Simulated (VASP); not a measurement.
# LuSb (Fm-3m) in VASP: a series of runs

LuSb is run at these levels: PBEsol; tasks: single point.

Program: VASP 6.6.1. These are calculated values, not measurements. Logs are shortened: lines on timing, memory, paths and dates and some standing lists are left out, and cuts for length are marked.

## (1) The cell of the first run

Symmetry: Fm-3m, No. 225, cubic system. The conventional cell has a = 6.024 Å, b = 6.024 Å, c = 6.024 Å, α = 90.00°, β = 90.00°, γ = 90.00°. Within 4.0 Å of Lu (site symmetry m-3m) lie 6 Sb at 3.01 Å. Within 4.0 Å of Sb (site symmetry m-3m) lie 6 Lu at 3.01 Å.

## (2) Single point, PBEsol

Contents of INCAR:

```
SYSTEM = LuSb
PREC = Accurate
ENCUT = 520
EDIFF = 1E-7
ISMEAR = 0
SIGMA = 0.15
LREAL = .FALSE.
LASPH = .TRUE.
NELM = 60
ALGO = Normal
ISIF = 2
LWAVE = .FALSE.
LCHARG = .FALSE.
GGA = PS
NBANDS = 22
```

Contents of KPOINTS:

```
regular mesh
0
G
  8 8 8
  0 0 0
```

Contents of POSCAR:

```
LuSb
1.0
    0.0000000000      3.0120709576      3.0120709576
    3.0120709576      0.0000000000      3.0120709576
    3.0120709576      3.0120709576      0.0000000000
Lu Sb
1 1
Direct
    0.0000000000      0.0000000000      0.0000000000
    0.5000000000      0.5000000000      0.5000000000
```

Potentials or basis: VASP PAW PBE potentials, release 64 (Lu, Sb).

Started as:

```
cat potpaw_PBE.64/Lu/POTCAR potpaw_PBE.64/Sb/POTCAR > POTCAR
mpirun -np 1 vasp_std > vasp.out
```

OUTCAR:

```text
SYSTEM = LuSb
   PREC = Accurate
   ENCUT = 520
   EDIFF = 1E-7
   ISMEAR = 0
   LREAL = .FALSE.
   LASPH = .TRUE.
   NELM = 60
   ISIF = 2
   GGA = PS

 ion  position               nearest neighbor table
   1  0.000  0.000  0.000-   2 3.01   2 3.01   2 3.01   2 3.01   2 3.01   2 3.01
   2  0.500  0.500  0.500-   1 3.01   1 3.01   1 3.01   1 3.01   1 3.01   1 3.01

  LATTYP: Found a face centered cubic cell.
 ALAT       =     6.0241419152

  Lattice vectors:

 A1 = (   0.0000000000,   3.0120709576,   3.0120709576)
 A2 = (   3.0120709576,   0.0000000000,   3.0120709576)
 A3 = (   3.0120709576,   3.0120709576,   0.0000000000)

Analysis of symmetry for initial positions (statically):
=====================================================================
 Subroutine PRICEL returns:
 Original cell was already a primitive cell.

 Routine SETGRP: Setting up the symmetry group for a
 face centered cubic supercell.

 Subroutine GETGRP returns: Found 48 space group operations
 (whereof 48 operations were pure point group operations)
 out of a pool of 48 trial point group operations.

The static configuration has the point symmetry O_h .

Analysis of symmetry for dynamics (positions and initial velocities):
=====================================================================
 Subroutine PRICEL returns:
 Original cell was already a primitive cell.

 Routine SETGRP: Setting up the symmetry group for a
 face centered cubic supercell.

 Subroutine GETGRP returns: Found 48 space group operations
 (whereof 48 operations were pure point group operations)
 out of a pool of 48 trial point group operations.

The dynamic configuration has the point symmetry O_h .

 Subroutine INISYM returns: Found 48 space group operations
 (whereof 48 operations are pure point group operations),
 and found     1 'primitive' translations

----------------------------------------------------------------------------------------

                                     Primitive cell

  volume of cell :      54.6545

  direct lattice vectors                    reciprocal lattice vectors
     0.000000000  3.012070958  3.012070958    -0.165998745  0.165998745  0.165998745
     3.012070958  0.000000000  3.012070958     0.165998745 -0.165998745  0.165998745
     3.012070958  3.012070958  0.000000000     0.165998745  0.165998745 -0.165998745

  length of vectors
     4.259711599  4.259711599  4.259711599     0.287518261  0.287518261  0.287518261

  position of ions in fractional coordinates (direct lattice)
     0.000000000  0.000000000  0.000000000
     0.500000000  0.500000000  0.500000000

  ion indices of the primitive-cell ions
   primitive index   ion index
                 1           1
                 2           2

----------------------------------------------------------------------------------------

 KPOINTS: regular mesh

Automatic generation of k-mesh.
 Grid dimensions read from file:
 generate k-points for:    8    8    8

 Generating k-lattice:

  Cartesian coordinates                     Fractional coordinates (reciprocal lattice)
    -0.020749843  0.020749843  0.020749843     0.125000000  0.000000000  0.000000000
     0.020749843 -0.020749843  0.020749843     0.000000000  0.125000000  0.000000000
     0.020749843  0.020749843 -0.020749843     0.000000000  0.000000000  0.125000000

  Length of vectors
     0.035939783  0.035939783  0.035939783

  Shift w.r.t. Gamma in fractional coordinates (k-lattice)
     0.000000000  0.000000000  0.000000000

 Subroutine IBZKPT returns following result:
 ===========================================

 Found     29 irreducible k-points:

 Following reciprocal coordinates:
            Coordinates               Weight
  0.000000  0.000000  0.000000      1.000000
  0.125000  0.000000  0.000000      8.000000
  0.250000  0.000000  0.000000      8.000000
  0.375000  0.000000  0.000000      8.000000
  0.500000  0.000000  0.000000      4.000000
  0.125000  0.125000  0.000000      6.000000
[... 16 lines left out ...]
  0.500000  0.250000  0.125000     48.000000
 -0.375000  0.250000  0.125000     24.000000
 [... further k-points ...]
   k-points           NKPTS =     29   k-points in BZ     NKDIM =     29   number of bands    NBANDS=     22
   number of dos      NEDOS =    301   number of ions     NIONS =      2
   total plane-waves  NPLWV =  32768
   dimension x,y,z NGX =    32 NGY =   32 NGZ =   32
   dimension x,y,z NGXF=    64 NGYF=   64 NGZF=   64
   ions per type =               1   1
   NGX,Y,Z   is equivalent  to a cutoff of  12.49, 12.49, 12.49 a.u.
   NGXF,Y,Z  is equivalent  to a cutoff of  24.98, 24.98, 24.98 a.u.
 SYSTEM =  LuSb
   PREC   = accura    normal or accurate (medium, high low for compatibility)
   ISTART =      0    job   : 0-new  1-cont  2-samecut
   ICHARG =      2    charge: 1-file 2-atom 10-const
   ISPIN  =      1    spin polarized calculation?
   LNONCOLLINEAR =      F non collinear calculations
   LSORBIT =      F    spin-orbit coupling
   LASPH  =      T    aspherical Exc in radial PAW
   ENCUT  =  520.0 eV  38.22 Ry    6.18 a.u.   7.92  7.92  7.92*2*pi/ulx,y,z
   NELM   =     60;   NELMIN=  2; NELMDL= -5     # of ELM steps
   EDIFF  = 0.1E-06   stopping-criterion for ELM
   LREAL  =      F    real-space projection
   EDIFFG = 0.1E-05   stopping-criterion for IOM
   NSW    =      0    number of steps for IOM
   IBRION =     -1    ionic relax: 0-MD 1-quasi-New 2-CG
   NFREE  =      0    steps in history (QN), initial steepest desc. (CG)
   ISIF   =      2    stress and relaxation
   ISYM   =      2    0-nonsym 1-usesym 2-fastsym
   POTIM  = 0.5000    time-step for ionic-motion
   TEBEG  =    0.0;   TEEND  =   0.0 temperature during run
   PSTRESS=    0.0 pullay stress
   NELECT =      30.0000    total number of electrons
   NUPDOWN=      -1.0000    fix difference up-down
   EMIN   =  10.00;   EMAX   =-10.00  energy-range for DOS
   EFERMI =   0.00;   METHOD = LEGACY
   ISMEAR =     0;   SIGMA  =   0.15  broadening in eV -4-tet -1-fermi 0-gaus
   EFERMI_NEDOS =   21; number of points for ismear=-14 and -15
   IALGO  =     38    algorithm
   IMIX   =      4    mixing-type and parameters
     AMIX     =   0.40;   BMIX     =  1.00
     AMIX_MAG =   1.60;   BMIX_MAG =  1.00
  volume/ion in A,a.u.               =      27.33       184.41
  Fermi-wavevector in a.u.,A,eV,Ry     =   1.340417  2.533022 24.445843  1.796719
  Thomas-Fermi vector in A             =   2.468732
   LORBIT       =      0    0 simple, 1 ext, 2 COOP (PROOUT), +10 PAW based schemes
   GGA     = PS    functional components
   LHFCALC =     F    Hartree Fock is set to
   AEXX    =    0.0000 exact exchange contribution
   IVDW    =     0    specifies the selected vdW correction
   LEPSILON=     F    determine dielectric tensor
   LRPA    =     F    only Hartree local field effects (RPA)
 non-spin polarized calculation
 Gauss-broadening in eV      SIGMA  =   0.15
  energy-cutoff  :      520.00
  volume of cell :       54.65
 maximum number of plane-waves:      1480
   NGX = 15   NGY = 15   NGZ = 15

 number of electron      30.0000003 magnetization

 Free energy of the ion-electron system (eV)
  ---------------------------------------------------
  ext. energy  EPLUGINS =         0.00000000
  ---------------------------------------------------
  free energy    TOTEN  =       -11.54735786 eV

  energy without entropy =      -11.54169455  energy(sigma->0) =      -11.54452620

 E-fermi :   5.0073     XC(G=0): -10.5427

 val. band max:        4.9852868245   @ k =   0.1250   0.1250   0.0000
 cond. band min:       5.1235174068   @ k =   0.2500   0.2500   0.0000
 fundamental gap:      0.1382305822
 Fermi energy:         5.0072822571

 k-point     1 :       0.0000    0.0000    0.0000
  band No.  band energies     occupation
      1     -51.5064      2.00000
      2     -22.1559      2.00000
      3     -22.1559      2.00000
      4     -22.1559      2.00000
      5      -5.5184      2.00000
      6      -0.2330      2.00000
[... 14 lines left out ...]
     21       8.8130      0.00000
     22      11.7152      0.00000

 k-point     2 :       0.1250    0.0000    0.0000
  band No.  band energies     occupation
      1     -51.5062      2.00000
      2     -22.1661      2.00000
      3     -22.1563      2.00000
      4     -22.1563      2.00000
      5      -5.3297      2.00000
      6      -0.2351      2.00000
[... 14 lines left out ...]
     21      10.0008      0.00000
     22      12.2606      0.00000

 k-point     3 :       0.2500    0.0000    0.0000
  band No.  band energies     occupation
      1     -51.5057      2.00000
      2     -22.1907      2.00000
      3     -22.1574      2.00000
      4     -22.1574      2.00000
      5      -4.8034      2.00000
      6      -0.2388      2.00000
[... 14 lines left out ...]
     21      11.1691      0.00000
     22      12.8656      0.00000

 k-point     4 :       0.3750    0.0000    0.0000
  band No.  band energies     occupation
      1     -51.5053      2.00000
      2     -22.2150      2.00000
      3     -22.1585      2.00000
      4     -22.1585      2.00000
      5      -4.1008      2.00000
      6      -0.2328      2.00000
[... 14 lines left out ...]
     21      11.0827      0.00000
     22      12.8839      0.00000

 k-point     5 :       0.5000    0.0000    0.0000
  band No.  band energies     occupation
      1     -51.5050      2.00000
      2     -22.2250      2.00000
      3     -22.1589      2.00000
      4     -22.1589      2.00000
      5      -3.6990      2.00000
      6      -0.2063      2.00000
[... 14 lines left out ...]
     21      11.0282      0.00000
     22      13.0657      0.00000

 k-point     6 :       0.1250    0.1250    0.0000
  band No.  band energies     occupation
      1     -51.5062      2.00000
      2     -22.1640      2.00000
      3     -22.1593      2.00000
      4     -22.1593      2.00000
      5      -5.2737      2.00000
      6      -0.2296      2.00000
[... 14 lines left out ...]
     21      10.7728      0.00000
     22      12.4527      0.00000

 k-point     7 :       0.2500    0.1250    0.0000
  band No.  band energies     occupation
      1     -51.5058      2.00000
      2     -22.1825      2.00000
      3     -22.1622      2.00000
      4     -22.1597      2.00000
      5      -4.8807      2.00000
      6      -0.2325      2.00000
[... 324 lines left out ...]
      6      -0.2225      2.00000
[... 14 lines left out ...]
     21      11.0294      0.00000
     22      14.0655      0.00000

 k-point    21 :       0.5000    0.5000    0.0000
  band No.  band energies     occupation
      1     -51.5044      2.00000
      2     -22.2138      2.00000
      3     -22.1797      2.00000
      4     -22.1797      2.00000
      5      -3.9485      2.00000
      6      -0.2224      2.00000
[... 14 lines left out ...]
     21      10.6728      0.00000
     22      15.7160      0.00000

 k-point    22 :       0.3750    0.2500    0.1250
  band No.  band energies     occupation
      1     -51.5053      2.00000
      2     -22.1940      2.00000
      3     -22.1719      2.00000
      4     -22.1606      2.00000
      5      -4.4646      2.00000
      6      -0.2259      2.00000
[... 14 lines left out ...]
     21      11.1000      0.00000
     22      13.2010      0.00000

 k-point    23 :       0.5000    0.2500    0.1250
  band No.  band energies     occupation
      1     -51.5049      2.00000
      2     -22.2078      2.00000
      3     -22.1772      2.00000
      4     -22.1635      2.00000
      5      -3.9555      2.00000
      6      -0.2213      2.00000
[... 14 lines left out ...]
     21      11.2999      0.00000
     22      12.9325      0.00000

 k-point    24 :      -0.3750    0.2500    0.1250
  band No.  band energies     occupation
      1     -51.5048      2.00000
      2     -22.2140      2.00000
      3     -22.1778      2.00000
      4     -22.1656      2.00000
      5      -3.6997      2.00000
      6      -0.2203      2.00000
[... 14 lines left out ...]
     21      10.8212      0.00000
     22      13.7706      0.00000

 [... further k-points ...]

------------------------ aborting loop because EDIFF is reached ----------------------------------------

  FORCE on cell =-STRESS in cart. coord.  units (eV):
  Direction    XX          YY          ZZ          XY          YZ          ZX
  --------------------------------------------------------------------------------------
  -------------------------------------------------------------------------------------
  Total       -0.2140248     -0.2140248     -0.2140248      0.0000000     -0.0000000      0.0000000
  in kB       -6.2740647     -6.2740647     -6.2740647      0.0000000     -0.0000000      0.0000000
  external PRESSURE =      -6.2740647 kB  Pullay stress =       0.0000000 kB

 VOLUME and BASIS-vectors are now :
 -----------------------------------------------------------------------------
  energy-cutoff  :      520.00
  volume of cell :       54.65
      direct lattice vectors                 reciprocal lattice vectors
     0.000000000  3.012070958  3.012070958    -0.165998745  0.165998745  0.165998745
     3.012070958  0.000000000  3.012070958     0.165998745 -0.165998745  0.165998745
     3.012070958  3.012070958  0.000000000     0.165998745  0.165998745 -0.165998745

 POSITION                                       TOTAL-FORCE (eV/Angst)
 -----------------------------------------------------------------------------------
      0.00000      0.00000      0.00000        -0.000000     -0.000000      0.000000
      3.01207      3.01207      3.01207         0.000000      0.000000     -0.000000
 -----------------------------------------------------------------------------------
    total drift:                                0.000000     -0.000000     -0.000000

  FREE ENERGIE OF THE ION-ELECTRON SYSTEM (eV)
  ---------------------------------------------------
  free  energy   TOTEN  =       -11.5473578604 eV

  energy  without entropy=      -11.5416945458  energy(sigma->0) =      -11.54452620
```

Run time: 87 s. Hardware: 1 thread of Intel Xeon 8259CL, shared host; peak memory 0.2 GiB.

Results:

| Item | Value |
| --- | --- |
| Free energy | -11.5474 eV |
| Pressure | -0.6 GPa |
| Band gap on the k mesh | zero (bands 15 and 16 overlap by 1.49 eV) |

Levels at points of the mesh, in eV from the Fermi level:
```csv
k point,band 11,band 12,band 13,band 14,band 15,band 16,band 17,band 18,band 19,band 20
"(0.00, 0.00, 0.00)",-5.19,-5.19,0.90,0.90,0.90,1.16,1.16,1.16,1.95,1.95
"(0.50, 0.00, 0.00)",-5.19,-5.18,-5.00,-1.89,-1.89,3.16,3.27,3.27,3.40,6.02
"(0.50, 0.50, 0.00)",-5.20,-5.20,-3.39,-0.89,-0.89,-0.59,1.70,2.92,4.08,4.08
```

Caveat: the PAW data sets were made with another functional, which shifts forces and pressure a little; spin-orbit coupling is left out, which moves the levels of the heavy elements.

(Part 1 of 2 ends here.)

The gap in the log of VASP goes by the Fermi energy; the results here count the filled bands.